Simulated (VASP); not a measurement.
# Mo3Pt (Pm-3m) in VASP: single point with PBEsol

Aim: the single point of Mo3Pt with PBEsol.

Program: VASP 6.6.1. These are calculated values, not measurements. Logs are shortened: lines on timing, memory, paths and dates and some standing lists are left out, and cuts for length are marked.

## (1) The cell of the first run

It takes space group Pm-3m (No. 221, cubic). The conventional cell has a = 3.974 Å, b = 3.974 Å, c = 3.974 Å, α = 90.00°, β = 90.00°, γ = 90.00°. Mo (site symmetry 4/mmm) has 8 Mo at 2.81 Å and 4 Pt at 2.81 Å within 3.7 Å. Pt (site symmetry m-3m) has 12 Mo at 2.81 Å within 3.7 Å.

## (2) Single point, PBEsol

The input, INCAR:

```
PREC = Accurate ; ENCUT = 520
EDIFF = 1E-7 ; ISMEAR = 0
SIGMA = 0.05 ; LREAL = False
LASPH = True ; NELM = 100
ALGO = Normal ; ISIF = 2
LWAVE = False ; LCHARG = True
GGA = PS ; LELF = True
LVHAR = True ; NBANDS = 34
```

The input, KPOINTS:

```
regular mesh
0
Gamma
  8 8 8
```

The input, POSCAR:

```
Mo3Pt
1.0
    3.9739840000      0.0000000000      0.0000000000
    0.0000000000      3.9739840000      0.0000000000
    0.0000000000      0.0000000000      3.9739840000
Mo Pt
3 1
Direct
    0.0000000000      0.5000000000      0.5000000000
    0.5000000000      0.0000000000      0.5000000000
    0.5000000000      0.5000000000      0.0000000000
    0.0000000000      0.0000000000      0.0000000000
```

Potentials or basis: VASP PAW PBE potentials, release 64 (Mo_sv, Pt).

Launch:

```console
cat potpaw_PBE.64/Mo_sv/POTCAR potpaw_PBE.64/Pt/POTCAR > POTCAR
mpirun -np 1 vasp_std > vasp.out
```

OUTCAR:

```text
PREC = Accurate
   ENCUT = 520
   EDIFF = 1E-7
   ISMEAR = 0
   LREAL = False
   LASPH = True
   NELM = 100
   ISIF = 2
   GGA = PS

 ion  position               nearest neighbor table
   1  0.000  0.500  0.500-   2 2.81   3 2.81   4 2.81   3 2.81   4 2.81   2 2.81   4 2.81   4 2.81
                             2 2.81   3 2.81   3 2.81   2 2.81
   2  0.500  0.000  0.500-   1 2.81   3 2.81   4 2.81   3 2.81   4 2.81   1 2.81   3 2.81   3 2.81
                             1 2.81   4 2.81   4 2.81   1 2.81
   3  0.500  0.500  0.000-   1 2.81   2 2.81   4 2.81   1 2.81   2 2.81   2 2.81   4 2.81   2 2.81
                             1 2.81   4 2.81   1 2.81   4 2.81
   4  0.000  0.000  0.000-   1 2.81   2 2.81   3 2.81   1 2.81   2 2.81   1 2.81   3 2.81   1 2.81
                             2 2.81   3 2.81   2 2.81   3 2.81

  LATTYP: Found a simple cubic cell.
 ALAT       =     3.9739840000

  Lattice vectors:

 A1 = (   3.9739840000,   0.0000000000,   0.0000000000)
 A2 = (   0.0000000000,   3.9739840000,   0.0000000000)
 A3 = (   0.0000000000,   0.0000000000,   3.9739840000)

Analysis of symmetry for initial positions (statically):
=====================================================================
 Subroutine PRICEL returns:
 Original cell was already a primitive cell.

 Routine SETGRP: Setting up the symmetry group for a
 simple cubic supercell.

 Subroutine GETGRP returns: Found 48 space group operations
 (whereof 48 operations were pure point group operations)
 out of a pool of 48 trial point group operations.

The static configuration has the point symmetry O_h .

Analysis of symmetry for dynamics (positions and initial velocities):
=====================================================================
 Subroutine PRICEL returns:
 Original cell was already a primitive cell.

 Routine SETGRP: Setting up the symmetry group for a
 simple cubic supercell.

 Subroutine GETGRP returns: Found 48 space group operations
 (whereof 48 operations were pure point group operations)
 out of a pool of 48 trial point group operations.

The dynamic configuration has the point symmetry O_h .

 Subroutine INISYM returns: Found 48 space group operations
 (whereof 48 operations are pure point group operations),
 and found     1 'primitive' translations

----------------------------------------------------------------------------------------

                                     Primitive cell

  volume of cell :      62.7593

  direct lattice vectors                    reciprocal lattice vectors
     3.973984000  0.000000000  0.000000000     0.251636645  0.000000000  0.000000000
     0.000000000  3.973984000  0.000000000     0.000000000  0.251636645  0.000000000
     0.000000000  0.000000000  3.973984000     0.000000000  0.000000000  0.251636645

  length of vectors
     3.973984000  3.973984000  3.973984000     0.251636645  0.251636645  0.251636645

  position of ions in fractional coordinates (direct lattice)
     0.000000000  0.500000000  0.500000000
     0.500000000  0.000000000  0.500000000
     0.500000000  0.500000000  0.000000000
     0.000000000  0.000000000  0.000000000

  ion indices of the primitive-cell ions
   primitive index   ion index
                 1           1
                 2           2
                 3           3
                 4           4

----------------------------------------------------------------------------------------

 KPOINTS: regular mesh

Automatic generation of k-mesh.
 Grid dimensions read from file:
 generate k-points for:    8    8    8

 Generating k-lattice:

  Cartesian coordinates                     Fractional coordinates (reciprocal lattice)
     0.031454581  0.000000000  0.000000000     0.125000000  0.000000000  0.000000000
     0.000000000  0.031454581  0.000000000     0.000000000  0.125000000  0.000000000
     0.000000000  0.000000000  0.031454581     0.000000000  0.000000000  0.125000000

  Length of vectors
     0.031454581  0.031454581  0.031454581

  Shift w.r.t. Gamma in fractional coordinates (k-lattice)
     0.000000000  0.000000000  0.000000000

 Subroutine IBZKPT returns following result:
 ===========================================

 Found     35 irreducible k-points:

 Following reciprocal coordinates:
            Coordinates               Weight
  0.000000  0.000000  0.000000      1.000000
  0.125000  0.000000  0.000000      6.000000
  0.250000  0.000000  0.000000      6.000000
  0.375000  0.000000  0.000000      6.000000
  0.500000  0.000000  0.000000      3.000000
  0.125000  0.125000  0.000000     12.000000
[... 16 lines left out ...]
  0.375000  0.375000  0.125000     24.000000
  0.500000  0.375000  0.125000     24.000000
 [... further k-points ...]
   k-points           NKPTS =     35   k-points in BZ     NKDIM =     35   number of bands    NBANDS=     34
   number of dos      NEDOS =    301   number of ions     NIONS =      4
   total plane-waves  NPLWV =  27000
   dimension x,y,z NGX =    30 NGY =   30 NGZ =   30
   dimension x,y,z NGXF=    60 NGYF=   60 NGZF=   60
   ions per type =               3   1
   NGX,Y,Z   is equivalent  to a cutoff of  12.55, 12.55, 12.55 a.u.
   NGXF,Y,Z  is equivalent  to a cutoff of  25.10, 25.10, 25.10 a.u.
 SYSTEM =  unknown system
   PREC   = accura    normal or accurate (medium, high low for compatibility)
   ISTART =      0    job   : 0-new  1-cont  2-samecut
   ICHARG =      2    charge: 1-file 2-atom 10-const
   ISPIN  =      1    spin polarized calculation?
   LNONCOLLINEAR =      F non collinear calculations
   LSORBIT =      F    spin-orbit coupling
   LASPH  =      T    aspherical Exc in radial PAW
   ENCUT  =  520.0 eV  38.22 Ry    6.18 a.u.   7.39  7.39  7.39*2*pi/ulx,y,z
   NELM   =    100;   NELMIN=  2; NELMDL= -5     # of ELM steps
   EDIFF  = 0.1E-06   stopping-criterion for ELM
   LREAL  =      F    real-space projection
   EDIFFG = 0.1E-05   stopping-criterion for IOM
   NSW    =      0    number of steps for IOM
   IBRION =     -1    ionic relax: 0-MD 1-quasi-New 2-CG
   NFREE  =      0    steps in history (QN), initial steepest desc. (CG)
   ISIF   =      2    stress and relaxation
   ISYM   =      2    0-nonsym 1-usesym 2-fastsym
   POTIM  = 0.5000    time-step for ionic-motion
   TEBEG  =    0.0;   TEEND  =   0.0 temperature during run
   PSTRESS=    0.0 pullay stress
   NELECT =      52.0000    total number of electrons
   NUPDOWN=      -1.0000    fix difference up-down
   EMIN   =  10.00;   EMAX   =-10.00  energy-range for DOS
   EFERMI =   0.00;   METHOD = LEGACY
   ISMEAR =     0;   SIGMA  =   0.05  broadening in eV -4-tet -1-fermi 0-gaus
   EFERMI_NEDOS =   21; number of points for ismear=-14 and -15
   IALGO  =     38    algorithm
   IMIX   =      4    mixing-type and parameters
     AMIX     =   0.40;   BMIX     =  1.00
     AMIX_MAG =   1.60;   BMIX_MAG =  1.00
  volume/ion in A,a.u.               =      15.69       105.88
  Fermi-wavevector in a.u.,A,eV,Ry     =   1.537623  2.905686 32.168038  2.364284
  Thomas-Fermi vector in A             =   2.644106
   LORBIT       =      0    0 simple, 1 ext, 2 COOP (PROOUT), +10 PAW based schemes
   GGA     = PS    functional components
   LHFCALC =     F    Hartree Fock is set to
   AEXX    =    0.0000 exact exchange contribution
   IVDW    =     0    specifies the selected vdW correction
   LEPSILON=     F    determine dielectric tensor
   LRPA    =     F    only Hartree local field effects (RPA)
 non-spin polarized calculation
 Gauss-broadening in eV      SIGMA  =   0.05
  energy-cutoff  :      520.00
  volume of cell :       62.76
 maximum number of plane-waves:      1743
 NGX is ok and might be reduce to    30
   NGX = 15   NGY = 15   NGZ = 15

 number of electron      52.0000018 magnetization

 Free energy of the ion-electron system (eV)
  ---------------------------------------------------
  ext. energy  EPLUGINS =         0.00000000
  ---------------------------------------------------
  free energy    TOTEN  =       -42.65988203 eV

  energy without entropy =      -42.65237690  energy(sigma->0) =      -42.65612947

 E-fermi :  11.7237     XC(G=0): -13.4783

 val. band max:       11.7200430417   @ k =   0.5000   0.1250   0.1250
 cond. band min:      11.7528746725   @ k =   0.5000   0.5000   0.1250
 fundamental gap:      0.0328316308
 Fermi energy:        11.7237184298

 k-point     1 :       0.0000    0.0000    0.0000
  band No.  band energies     occupation
      1     -49.0638      2.00000
      2     -48.8205      2.00000
      3     -48.8205      2.00000
      4     -23.5112      2.00000
      5     -23.5112      2.00000
      6     -23.5112      2.00000
[... 26 lines left out ...]
     33      15.6365      0.00000
     34      16.3239      0.00000

 k-point     2 :       0.1250    0.0000    0.0000
  band No.  band energies     occupation
      1     -49.0555      2.00000
      2     -48.8287      2.00000
      3     -48.8204      2.00000
      4     -23.4921      2.00000
      5     -23.4921      2.00000
      6     -23.4816      2.00000
[... 26 lines left out ...]
     33      15.3766      0.00000
     34      16.3249      0.00000

 k-point     3 :       0.2500    0.0000    0.0000
  band No.  band energies     occupation
      1     -49.0327      2.00000
      2     -48.8515      2.00000
      3     -48.8201      2.00000
      4     -23.4403      2.00000
      5     -23.4403      2.00000
      6     -23.3959      2.00000
[... 26 lines left out ...]
     33      14.8744      0.00000
     34      16.3273      0.00000

 k-point     4 :       0.3750    0.0000    0.0000
  band No.  band energies     occupation
      1     -49.0016      2.00000
      2     -48.8826      2.00000
      3     -48.8198      2.00000
      4     -23.3762      2.00000
      5     -23.3762      2.00000
      6     -23.2658      2.00000
[... 26 lines left out ...]
     33      14.6177      0.00000
     34      16.3296      0.00000

 k-point     5 :       0.5000    0.0000    0.0000
  band No.  band energies     occupation
      1     -48.9822      2.00000
      2     -48.9019      2.00000
      3     -48.8197      2.00000
      4     -23.3430      2.00000
      5     -23.3430      2.00000
      6     -23.1537      2.00000
[... 621 lines left out ...]
 k-point    22 :       0.5000    0.2500    0.1250
  band No.  band energies     occupation
      1     -48.9539      2.00000
      2     -48.9011      2.00000
      3     -48.8478      2.00000
      4     -23.4679      2.00000
      5     -23.3552      2.00000
      6     -23.2062      2.00000
[... 26 lines left out ...]
     33      14.5823      0.00000
     34      15.1278      0.00000

 k-point    23 :       0.3750    0.3750    0.1250
  band No.  band energies     occupation
      1     -48.9478      2.00000
      2     -48.8888      2.00000
      3     -48.8658      2.00000
      4     -23.5129      2.00000
      5     -23.3880      2.00000
      6     -23.2043      2.00000
[... 26 lines left out ...]
     33      14.6666      0.00000
     34      15.9706      0.00000

 k-point    24 :       0.5000    0.3750    0.1250
  band No.  band energies     occupation
      1     -48.9295      2.00000
      2     -48.9006      2.00000
      3     -48.8720      2.00000
      4     -23.4957      2.00000
      5     -23.4380      2.00000
      6     -23.2084      2.00000
[... 26 lines left out ...]
     33      15.3935      0.00000
     34      15.4760      0.00000

 [... further k-points ...]
[... 5 lines left out ...]
  --------------------------------------------------------------------------------------
  -------------------------------------------------------------------------------------
  Total       -3.8774830     -3.8774830     -3.8774830     -0.0000000      0.0000000     -0.0000000
  in kB      -98.9879077    -98.9879077    -98.9879077     -0.0000000      0.0000000     -0.0000000
  external PRESSURE =     -98.9879077 kB  Pullay stress =       0.0000000 kB

 VOLUME and BASIS-vectors are now :
 -----------------------------------------------------------------------------
  energy-cutoff  :      520.00
  volume of cell :       62.76
      direct lattice vectors                 reciprocal lattice vectors
     3.973984000  0.000000000  0.000000000     0.251636645  0.000000000  0.000000000
     0.000000000  3.973984000  0.000000000     0.000000000  0.251636645  0.000000000
     0.000000000  0.000000000  3.973984000     0.000000000  0.000000000  0.251636645

 POSITION                                       TOTAL-FORCE (eV/Angst)
 -----------------------------------------------------------------------------------
      0.00000      1.98699      1.98699         0.000000      0.000000      0.000000
      1.98699      0.00000      1.98699         0.000000      0.000000      0.000000
      1.98699      1.98699      0.00000         0.000000      0.000000      0.000000
      0.00000      0.00000      0.00000         0.000000      0.000000      0.000000
 -----------------------------------------------------------------------------------
    total drift:                                0.000000      0.000000     -0.000000

  FREE ENERGIE OF THE ION-ELECTRON SYSTEM (eV)
  ---------------------------------------------------
  free  energy   TOTEN  =       -42.6598820301 eV

  energy  without entropy=      -42.6523769011  energy(sigma->0) =      -42.65612947
```

Run time: 1.8 min. Hardware: 1 thread of Intel Xeon 8259CL, shared host; peak memory 0.21 GiB.

What came out:

```
Free energy            : -42.6599 eV
Pressure               : -9.9 GPa
Band gap on the k mesh : zero (band 26 reaches 14.48 eV, above the bottom of band 27 at 10.89 eV)
```

Levels at points of the mesh, in eV from the Fermi level:
```
           k point  band 22  band 23  band 24  band 25  band 26  band 27  band 28  band 29  band 30  band 31
(0.00, 0.00, 0.00)    -1.81     0.25     0.25     2.75     2.75     2.75     3.04     3.04     3.25     3.25
(0.50, 0.00, 0.00)    -2.26    -2.26    -0.15    -0.02    -0.02     0.60     0.96     1.06     1.06     1.23
(0.50, 0.50, 0.00)    -2.03    -2.00    -2.00    -1.99     0.32     0.32     0.44     0.44     0.46     1.63
(0.50, 0.50, 0.50)    -1.06    -1.06    -1.06     0.70     0.70     0.70     1.57     2.46     2.46     2.46
```

Caveat: the PAW data sets were made with another functional, which shifts forces and pressure a little; spin-orbit coupling is left out, which moves the levels of the heavy elements.
